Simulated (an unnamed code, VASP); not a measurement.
# LaFePO in two plane-wave programs, part 2 of 3

One calculation is typed for both programs; each brings its own data sets and cutoff. How far apart do they land? The cell is taken from a series of VASP runs on this material, whose earlier steps may have relaxed, scaled or displaced it; both programs get it as it stands.

VASP 6.6.1 and the unnamed code.

So far: The structure; VASP: single point, LDA, DFT+U.

**3. The unnamed code: single point, LDA, DFT+U**

Level of this step: the unnamed code beside VASP: Kohn-Sham DFT, plane waves, LDA, DFT+U (unnamed code).

The unnamed code runs on its default PAW (the set named soft_2) files.

The same cell, functional (in two slightly different forms), mesh and smearing now go to the unnamed code, which takes its cutoff from its data sets.

Contents of input.yaml:

```yaml
crystal:
  lattice:
    - [3.9038627158, 0.0, 0.0]
    - [0.0, 3.9038627158, 0.0]
    - [0.0, 0.0, 8.7800194963]
  atoms:
    - { symbol: La, position: [0.5, 0.0, 0.1429664448] }
    - { symbol: La, position: [0.0, 0.5, 0.8570335552] }
    - { symbol: Fe, position: [0.0, 0.0, 0.5], spin: 3.0 }
    - { symbol: Fe, position: [0.5, 0.5, 0.5], spin: 3.0 }
    - { symbol: P, position: [0.5, 0.0, 0.6573597739] }
    - { symbol: P, position: [0.0, 0.5, 0.3426402261] }
    - { symbol: O, position: [0.0, 0.0, 0.0] }
    - { symbol: O, position: [0.5, 0.5, 0.0] }
hamiltonian:
  xc: lda
  pseudopotentials: { kind: paw }
  hubbard: { sites: [{ species: Fe, l: d, u_eff: 4.0 }] }
magnetization:
  spin_polarized: true
kpoints:
  mp_grid: { grid: [6, 6, 3] }
scf:
  occupations: { method: gaussian, width: 0.05 }
  n_extra_bands: 11
output:
  forces: true
  stress: true
  eigenvalues: true
```

The run is started by

```sh
dft run input.yaml --threads 4 --pin off --max-ram 9216MiB --backend cpu --events-out ev --progress --plain --runs-dir out
```

Numbers of over 12 decimals in the logs are rounded to 6 here.

Output:

```text
Warning: the band count 49 (scf.n_extra_bands) hosts the net moment |M| = 6.0000 μB (N_el = 76) but caps the reachable moment at 2·n_bands − N_el = 22.0000 μB, below the 50 bands that the automatic rule leaves for it — a moment growing past the seed, or the majority channel's smearing tail, pins there with fewer empty majority states than that count leaves; raise or omit scf.n_extra_bands unless the cap is intended
La: projections on atomic orbitals take those of the free atom [Kr 4d10] 4f0 5s2 5p6 5d1 6s2, of charge +0.00 (hamiltonian.pseudopotentials.projection_atoms); the dataset's partial waves leave at most 1.9e-5 of an orbital's norm unspanned inside its sphere
Fe: projections on atomic orbitals take those of the free atom [Ne] 3s2 3p6 3d6 4s2, of charge +0.00 (hamiltonian.pseudopotentials.projection_atoms); the dataset's partial waves leave at most 1.1e-6 of an orbital's norm unspanned inside its sphere
P: projections on atomic orbitals take those of the free atom [Ne] 3s2 3p3, of charge +0.00 (hamiltonian.pseudopotentials.projection_atoms); the dataset's partial waves leave at most 1.0e-7 of an orbital's norm unspanned inside its sphere
O: projections on atomic orbitals take those of the free atom [He] 2s2 2p4, of charge +0.00 (hamiltonian.pseudopotentials.projection_atoms); the dataset's partial waves leave at most 1.9e-8 of an orbital's norm unspanned inside its sphere
scf.n_extra_bands = 11 over 38 filled bands (N_el = 76.0): the run solves 49 bands
Engine: dft, aarch64-unknown-linux-gnu
Pseudopotentials: kind: paw
Pseudopotential: La, paw, valence charge 11, recommended cutoff 420 eV (normal), La.paw
Pseudopotential: Fe, paw, valence charge 16, recommended cutoff 420 eV (normal), Fe.paw
Pseudopotential: P, paw, valence charge 5, recommended cutoff 420 eV (normal), P.paw
Pseudopotential: O, paw, valence charge 6, recommended cutoff 420 eV (normal), O.paw
Functional definition: SPW92
  exchange = slater_x
  correlation = pw_c
Crystal: 8 atoms, lattice volume = 133.809 Å³
Basis set: ecut = 420 eV, 2645 PW (Γ)
Bands: 49, of which v1, the nominal top of the filled ones, is band 38 counted from 1 (37 counted from 0)
Symmetry: 16 space group operations
Space group: P4/nmm (ITA 129), of the structure as read, at distance tolerance 5.1e-5 Å
Magnetic group: BNS 129.411 (UNI 1071), of the structure as read, at distance tolerance 5.1e-5 Å
k-points: 20 of 108
Non-local potential: La, projectors of the file, l = 0: 3, l = 1: 2, l = 2: 2, l = 3: 3
Non-local potential: Fe, projectors of the file, l = 0: 3, l = 1: 2, l = 2: 3, l = 3: 1
Non-local potential: P, projectors of the file, l = 0: 2, l = 1: 2, l = 2: 2
Non-local potential: O, projectors of the file, l = 0: 2, l = 1: 2, l = 2: 1
PAW form: soft (Blöchl's): semilocal exchange-correlation on the pseudo side does not see the compensation charge
PAW frozen core: La, regenerated for the run's functional, and the local potential with it (the file was generated under x = pbe(κ = 0.804, μ = 0.219515), c = pbe(β = 0.066725))
PAW frozen core: Fe, regenerated for the run's functional, and the local potential with it (the file was generated under x = pbe(κ = 0.804, μ = 0.219515), c = pbe(β = 0.066725))
PAW frozen core: P, regenerated for the run's functional, and the local potential with it (the file was generated under x = pbe(κ = 0.804, μ = 0.219515), c = pbe(β = 0.066725))
PAW frozen core: O, regenerated for the run's functional, and the local potential with it (the file was generated under x = pbe(κ = 0.804, μ = 0.219515), c = pbe(β = 0.066725))
PAW one-centre angular grid: La, 590 points (default); XC on 64 Gauss nodes
PAW one-centre angular grid: Fe, 590 points (default); XC on 64 Gauss nodes
PAW one-centre angular grid: P, 110 points (default); XC on 64 Gauss nodes
PAW one-centre angular grid: O, 110 points (default); XC on 64 Gauss nodes
Initial density: superposition of atomic densities (chi_scale 0.1, normalization cell, long waves kept (reshape's long-wave potential 0.71 eV rms))
Starting moments: Σ|m| = 6 μB on 2 of 8 sites
Initial wavefunctions: pseudopotential atomic-orbital guess
Functional: x = slater, c = lda
SCF iter   1: F=—  HF=-23560.123313 eV  |F-HF|=—  |Δ(HF+E_count)|=         —  Δρ=3.99e-2 (↑3.86e-2 ↓3.99e-2)  dr2=1.24e1  dr2_m=3.03e-1  M=6.293 μB ∫|m|=6.435 μB  β_m=1.00  ethr=3.10e-3  ⟨swp⟩=8.8  Hψ=8739  notcnv=0  defer=1
preconditioner: auto → Kerker (q_TF=auto, 2.483 Å⁻¹)  [metal: Δε(μ)=0.021 eV  Ē_g=9.182 eV  σ=0.050 eV  W_gap=0.23  n_scr=38 (ndim 8)  ℏωp=24.0 eV  f_vac=0.000  D(μ)=8.58/eV (n_scr^D=84)]
spin=Collinear: Kerker preconditioning applied to the charge; magnetization (m = ρ↑ − ρ↓) channel mixes plain (no charge-response kernel on spin).
SCF iter   2: F=—  HF=-23559.086315 eV  |F-HF|=—  |Δ(HF+E_count)|=    1.04e0  Δρ=2.14e-2 (↑1.45e-2 ↓2.14e-2)  dr2=2.97e0  dr2_m=9.75e-2  M=6.847 μB ∫|m|=6.944 μB  β_m=1.00  ethr=3.10e-3  ⟨swp⟩=3.9  Hψ=3868  notcnv=0  defer=201
SCF iter   3: F=—  HF=-23558.903632 eV  |F-HF|=—  |Δ(HF+E_count)|=   1.83e-1  Δρ=9.51e-3 (↑8.97e-3 ↓9.51e-3)  dr2=1.85e0  dr2_m=1.08e-3  M=6.787 μB ∫|m|=6.886 μB  β_m=0.30  ethr=3.10e-3  ⟨swp⟩=3.2  Hψ=2513  notcnv=0  defer=203
[...]
Symmetry: 1 space group operations
k-points: 56 of 108 (time reversal used)
[...]
spin=Collinear: Kerker preconditioning applied to the charge; magnetization (m = ρ↑ − ρ↓) channel mixes plain (no charge-response kernel on spin).
[...]
SCF iter   7: F=-23559.079795 eV  HF=-23559.079795 eV  |F-HF|=2.21e-8  |Δ(HF+E_count)|=   2.51e-8  Δρ=1.72e-6 (↑1.23e-6 ↓1.72e-6)  dr2=2.39e-8  dr2_m=5.09e-10  M=5.998 μB ∫|m|=6.373 μB  ethr=1.32e-10  ⟨swp⟩=1.6  Hψ=14058  notcnv=0
SCF iter   8: F=-23559.079795 eV  HF=-23559.079795 eV  |F-HF|=2.21e-8  |Δ(HF+E_count)|=  5.82e-11  Δρ=1.73e-6 (↑1.23e-6 ↓1.73e-6)  dr2=2.39e-8  dr2_m=5.12e-10  M=5.998 μB ∫|m|=6.373 μB  ethr=3.14e-11  ⟨swp⟩=1.8  Hψ=16334  notcnv=0
SCF 6 converged in 8 iterations: F = -23559.079795 eV  dr2 = 2.39e-8
iter 1 solved again at ethr=3.16e-11 eV; its pass at ethr=3.10e-3 eV (dr2=2.40e-8 eV) is discarded
SCF iter   1: F=—  HF=-23559.079795 eV  |F-HF|=—  |Δ(HF+E_count)|=         —  Δρ=1.73e-6 (↑1.23e-6 ↓1.73e-6)  dr2=2.40e-8  dr2_m=5.13e-10  M=5.998 μB ∫|m|=6.373 μB  β_m=0.30  ethr=3.16e-11  ⟨swp⟩=4.2  Hψ=25471  notcnv=0
preconditioner: auto → Kerker (q_TF=auto, 2.483 Å⁻¹)  [metal: Δε(μ)=0.047 eV  Ē_g=10.000 eV  σ=0.050 eV  W_gap=0.45  n_scr=38 (ndim 8)  ℏωp=24.0 eV  f_vac=0.000  D(μ)=1.52/eV (n_scr^D=4)]
spin=Collinear: Kerker preconditioning applied to the charge; magnetization (m = ρ↑ − ρ↓) channel mixes plain (no charge-response kernel on spin).
SCF iter   2: F=-23559.079795 eV  HF=-23559.079795 eV  |F-HF|=1.00e-8  |Δ(HF+E_count)|=   1.26e-9  Δρ=1.00e-6 (↑7.46e-7 ↓1.00e-6)  dr2=1.11e-8  dr2_m=2.87e-10  M=5.998 μB ∫|m|=6.373 μB  ethr=3.16e-11  ⟨swp⟩=10.0  Hψ=21377  notcnv=0
SCF 7 converged in 2 iterations: F = -23559.079795 eV  dr2 = 1.11e-8
Symmetry: 4 space group operations
k-points: 40 of 108
iter 1 solved again at ethr=2.85e-11 eV; its pass at ethr=1.32e-6 eV (dr2=2.17e-8 eV) is discarded
SCF iter   1: F=—  HF=-23558.990243 eV  |F-HF|=—  |Δ(HF+E_count)|=         —  Δρ=1.35e-6 (↑7.47e-7 ↓1.35e-6)  dr2=3.54e-9  dr2_m=1.06e-9  M=6.028 μB ∫|m|=6.416 μB  ethr=2.85e-11  ⟨swp⟩=1.9  Hψ=46066  notcnv=0
spin=Collinear: Kerker preconditioning applied to the charge; magnetization (m = ρ↑ − ρ↓) channel mixes plain (no charge-response kernel on spin).
SCF iter   2: F=—  HF=-23559.011356 eV  |F-HF|=—  |Δ(HF+E_count)|=   2.11e-2  Δρ=1.08e-3 (↑8.99e-4 ↓1.08e-3)  dr2=9.93e-4  dr2_m=8.02e-4  M=5.964 μB ∫|m|=6.376 μB  ethr=1.32e-6  ⟨swp⟩=1.9  Hψ=17606  notcnv=0
SCF iter   3: F=—  HF=-23559.050941 eV  |F-HF|=—  |Δ(HF+E_count)|=   3.96e-2  Δρ=4.07e-4 (↑4.07e-4 ↓3.68e-4)  dr2=1.07e-3  dr2_m=8.96e-5  M=5.743 μB ∫|m|=6.230 μB  ethr=1.32e-6  ⟨swp⟩=1.8  Hψ=14231  notcnv=0
SCF iter   4: F=—  HF=-23559.051379 eV  |F-HF|=—  |Δ(HF+E_count)|=   4.38e-4  Δρ=8.38e-5 (↑6.43e-5 ↓8.38e-5)  dr2=5.97e-5  dr2_m=1.47e-6  M=5.750 μB ∫|m|=6.227 μB  ethr=1.32e-6  ⟨swp⟩=1.0  Hψ=9866  notcnv=0
an SCF from an earlier converged SCF that another search, or another magnetic order, replaced, along what its orbitals showed of its open shells (or to have them read), with 12 of the crystal's symmetry operations given up (40 k-points in place of 20), reached no lower state that the run goes on to. This is no proof of a minimum
SCF converged after 2 iterations
Stability not told: the SCF's own minimisation came to no verdict on its close; the lowest value that the minimisation read is 4.6e-2 (residual 2.0e-2): no lower mode is shown, and none is ruled out
Magnetization: 5.9984 μB (40.9992 up, 35.0008 down)
Absolute magnetization: 6.3749 μB (∫|ρ↑−ρ↓|, with the PAW one-centre terms)
Spin contamination: 0.3237 ħ² per cell (⟨S²⟩ above its minimum at these occupations)
Per-site moments (μB) at R_I (Å): [(0.012344, 0.957292), (0.012344, 0.957292), (2.826322, 0.986463), (2.826325, 0.986463), (-0.059000, 0.986463), (-0.058994, 0.986463), (0.00214316, 0.957292), (0.00214311, 0.957292)]
Free energy (F): -23559.079795 eV
Harris-Foulkes:  -23559.079795 eV  (|F-HF|=1.00e-8)
Internal energy: -23559.077898 eV  (E = F + TS)
E sigma→0 (E₀):  -23559.078847 eV
Entropy (-TS):   -0.001897 eV (-0.237 meV/atom)
Fermi energy:    11.631456 eV
--- Per-component energies (eV) ---
  E_band       = -627.240454
  E_kinetic    = 1577.528036
  E_local      = -8241.980745  (includes V_loc(G=0)·N_el)
  E_nonlocal   = 829.415693
  E_hartree    = 3483.822518
  E_xc         = -779.486066
  E_vxc        = -907.725533  (∫ρ·V_xc dr)
  E_hubbard    = 3.516652  (on-site DFT+U / exact-exchange correction)
  E_vhub       = -19.645991  (the Hubbard potential's part of the band-sum identity)
  E_paw        = -14481.552048  (= ΣΔE_a)
  E_vpaw       = -832.483010  (= ΣTr[D̂ρ^β])
  E_aug_tail   = 0.006705  (compensation charges beyond the density's cutoff)
  E_ewald      = -5952.225693
  E_core_change = 1.877050  (= ΣΔE_core)
  E_smearing   = -0.001897  (= −TS)
  E_closure    = 0.000000  (closes the sum)
  Σ components = -23559.079795   (vs F -23559.079795, Δ=0.00e0)
--- Forces (eV/Å), atoms counted from 1 ---
  atom   1  La    -0.03671820     0.03676351     0.04004629
  atom   2  La     0.03673393    -0.03677565    -0.03992956
  atom   3  Fe     0.17025834     0.17009588    -0.00002986
  atom   4  Fe    -0.17023094    -0.17012212    -0.00003233
  atom   5  P     -0.01917748     0.01919908    -0.20898380
  atom   6  P      0.01913765    -0.01916786     0.20895822
  atom   7  O     -0.01618893    -0.01619020    -0.00003386
  atom   8  O      0.01618373     0.01619502    -0.00004098
  max |Σ_I F_I| component: 4.59e-5 eV/Å
--- Stress (GPa, compression-positive) ---
        0.427271      -0.466082       0.339583
       -0.466088       0.426954      -0.339808
        0.339567      -0.339822      -1.027912
  P = ⅓ Tr σ = -0.0579 GPa (-0.579 kbar)
--- Band table (eV; the first three rows and the last of 112) ---
  k-point 0 ↑: bands = [... 34 lower, 8.9739, 8.9819, 9.2930, 10.1489, 10.1751, 11.9523, 12.8468, 12.8986, ... 7 higher]
  k-point 1 ↑: bands = [... 34 lower, 8.8831, 8.8870, 9.7051, 10.2338, 10.2562, 11.4406, 12.7514, 12.8027, ... 7 higher]
  k-point 2 ↑: bands = [... 34 lower, 8.7551, 8.8367, 9.2227, 9.5744, 10.5551, 11.8428, 11.8641, 12.7299, ... 7 higher]
  k-point 55 ↓: bands = [... 34 lower, 10.9032, 11.6924, 12.8064, 13.1906, 13.1909, 13.4987, 13.6186, 14.0610, ... 7 higher]
Occupation matrices written to <dir>
```

Elapsed: 11 min, on 4 threads of Arm Neoverse N1, shared host; peak memory 2.1 GiB.

The run ends at a pressure of -0.06 GPa, with forces up to 0.24 eV/Å.

**4. Differences**

Known differences besides the potentials themselves: U acts on the PAW sphere in VASP and on atomic orbitals in the unnamed code, so only states and trends compare; the two LDA forms differ slightly; the data sets hold 76 valence electrons in the unnamed code (default PAW (the set named soft_2) files) and 60 in VASP; the cutoff is 420 eV in the unnamed code and 520 eV in VASP; VASP's log shows a relativistic correction to its local exchange, the unnamed code's none; site moments are counted in spheres of each program's own size. Total energies have different zeros and are not compared.

Compared:

```csv
quantity,unnamed code,VASP,difference
pressure (GPa),-0.06,-0.17,+0.11
pressure without the unnamed code's Pulay correction (GPa),-0.33,-0.17,-0.16
total moment (μB),6.00,7.06,-1.06
moment on Fe3 (μB),2.83,3.31,-0.48
moment on Fe4 (μB),2.83,3.31,-0.48
moment on P5 (μB),-0.06,0.05,-0.11
moment on P6 (μB),-0.06,0.05,-0.11
```

At this near-relaxed geometry the largest component of a force difference is 202 meV/Å. VASP's last cycles still show a density residual of 2e-03, so its state may not be settled. By their total or site moments the two runs ended in different magnetic states; the other differences may follow from that, so they don't measure the programs' precision. The unnamed code's pressure holds a Pulay correction of 0.27 GPa; VASP's holds none.

**5. Other set-ups**

Further runs change the set-up of one program: the unnamed code's method, potentials or start, or VASP's data sets, cutoff or form of LDA. The table gives the unnamed code less VASP for each quantity, since a change that brings one quantity closer may part another.

```
                                                                                             run  r.m.s. force difference (meV/Å)  pressure (GPa)  total moment (μB)  pressure without the unnamed code's Pulay correction (GPa)
                                                                                        as above                               93            0.11               -1.1                                             -0.16
a start from the moments at which VASP ended, with the unnamed code's search for lower states switched off                               59             1.1             -0.067                                              0.87
                                                                            cores kept as stored                               92            0.25               -1.1                                            0.0017
```

Wall times of the further runs, in the table's order: the unnamed code 25 s and the unnamed code 11 min, on 4 threads of Arm Neoverse N1, shared host.

**6. VASP: band structure, LDA, DFT+U**

With cell and atoms fixed, the geometry can't cause a difference; cores, projectors, grids and the points listed under the comparison can.

Contents of INCAR:

```
SYSTEM = LaFePO
PREC = Accurate
ENCUT = 520
EDIFF = 1E-06
NELM = 150
ISMEAR = 0
SIGMA = 0.05
LREAL = .FALSE.
ALGO = Normal
GGA = CA
NBANDS = 58
ISPIN = 2
MAGMOM = 0.025 0.025 3.309 3.309 0.05 0.05 0.009 0.009
LDAU = .TRUE.
LDAUTYPE = 2
LDAUL = -1 2 -1 -1
LDAUU = 0 4 0 0
LDAUJ = 0 0 0 0
LDAUPRINT = 1
LASPH = .TRUE.
LMAXMIX = 6
AMIX = 0.2
BMIX = 1E-04
AMIX_MAG = 0.8
BMIX_MAG = 1E-04
LORBIT = 11
LWAVE = .FALSE.
LCHARG = .FALSE.
KPAR = 4
```

Contents of POSCAR:

```
LaFePO
1.0
    3.9038627158      0.0000000000      0.0000000000
    0.0000000000      3.9038627158      0.0000000000
    0.0000000000      0.0000000000      8.7800194963
La Fe P O
2 2 2 2
Direct
    0.5000000000      0.0000000000      0.1429664448
    0.0000000000      0.5000000000      0.8570335552
    0.0000000000      0.0000000000      0.5000000000
    0.5000000000      0.5000000000      0.5000000000
    0.5000000000      0.0000000000      0.6573597739
    0.0000000000      0.5000000000      0.3426402261
    0.0000000000      0.0000000000      0.0000000000
    0.5000000000      0.5000000000      0.0000000000
```

Contents of KPOINTS:

```
Automatic mesh
0
Gamma
6 6 3
0 0 0
```

Contents of KPOINTS_OPT:

```
Line mode
12
Line-mode
Reciprocal
  0.00000000   0.00000000   0.00000000 GAMMA
  0.00000000   0.50000000   0.00000000 X

  0.00000000   0.50000000   0.00000000 X
  0.50000000   0.50000000   0.00000000 M

  0.50000000   0.50000000   0.00000000 M
  0.00000000   0.00000000   0.00000000 GAMMA

  0.00000000   0.00000000   0.00000000 GAMMA
  0.00000000   0.00000000   0.50000000 Z

  0.00000000   0.00000000   0.50000000 Z
  0.00000000   0.50000000   0.50000000 R

  0.00000000   0.50000000   0.50000000 R
  0.50000000   0.50000000   0.50000000 A

  0.50000000   0.50000000   0.50000000 A
  0.00000000   0.00000000   0.50000000 Z

  0.00000000   0.50000000   0.00000000 X
  0.00000000   0.50000000   0.50000000 R

  0.50000000   0.50000000   0.00000000 M
  0.50000000   0.50000000   0.50000000 A
```

PAW data sets: La, Fe, P and O (LDA family, release 64).

The run is started by

```sh
mpirun -np 4 vasp_std
```

Output:

```text
[banner, memory and clock lines left out]
running    4 mpi-ranks, on    1 nodes
[...]
LDA part: xc-table for (Slater(with rela. corr.)+CA(PZ))
 , standard interpolation
 POSCAR, INCAR and KPOINTS ok, starting setup
[...]
entering main loop
       N       E                     dE             d eps       ncg     rms          rms(c)
DAV:   1     0.615893359208E+03    0.61589E+03   -0.20675E+04  5266   0.148E+03
DAV:   2     0.851377997086E+02   -0.53076E+03   -0.43698E+03  4848   0.308E+02
DAV:   3    -0.548171411764E+02   -0.13995E+03   -0.12361E+03  5210   0.160E+02
DAV:   4    -0.721855571573E+02   -0.17368E+02   -0.16618E+02  6998   0.574E+01
[...]
DAV:  39    -0.617192246763E+02   -0.79113E-05   -0.10616E-05  3648   0.157E-02    0.606E-02
DAV:  40    -0.617192311192E+02   -0.64430E-05   -0.17608E-05  4798   0.167E-02    0.510E-02
DAV:  41    -0.617192318003E+02   -0.68109E-06   -0.17558E-06  3452   0.741E-03
   1 F= -.61719232E+02 E0= -.61715897E+02  d E =-.667028E-02  mag=     7.0621
 Start KPOINTS_OPT (optional k-point list driver)
k-point batch [1-20\108]
       N       E                     dE             ncg
DAV:   1     0.112501729050E+05   -0.11342E+05     5114
DAV:   2     0.782563889393E+03   -0.10468E+05     4800
DAV:   3    -0.163831666815E+04   -0.24209E+04     5022
DAV:   4    -0.196593356850E+04   -0.32762E+03     7216
[...]
DAV:   9    -0.198871911092E+04   -0.13072E-03     8288
DAV:  10    -0.198871911732E+04   -0.64029E-05     6632
DAV:  11    -0.198871911763E+04   -0.30859E-06     3760
[...]
k-point batch [101-108\108]
       N       E                     dE             ncg
DAV:   1     0.255042169553E+05   -0.13003E+05     2080
DAV:   2     0.214544899825E+05   -0.40497E+04     1920
DAV:   3     0.205573635040E+05   -0.89713E+03     2214
DAV:   4     0.204464299966E+05   -0.11093E+03     2788
[...]
DAV:   9     0.204390480543E+05   -0.23005E-04     3184
DAV:  10     0.204390480531E+05   -0.12323E-05     2360
DAV:  11     0.204390480530E+05   -0.85987E-07     1400
```

(Continued in part 3 of 3.)

[Lines on the potential files, build, host, timing and source positions are cut from VASP's logs without a mark.]

[Logs are printed without paths, hosts, clocks, repeated set-up lines and the standing remarks that a program may print on its own settings, such as how far it seeks lower states.]

[Hosts, paths, dates, database ids (printed as entryN), source tags and the programs' standing remarks are cut or masked in the printed files.]
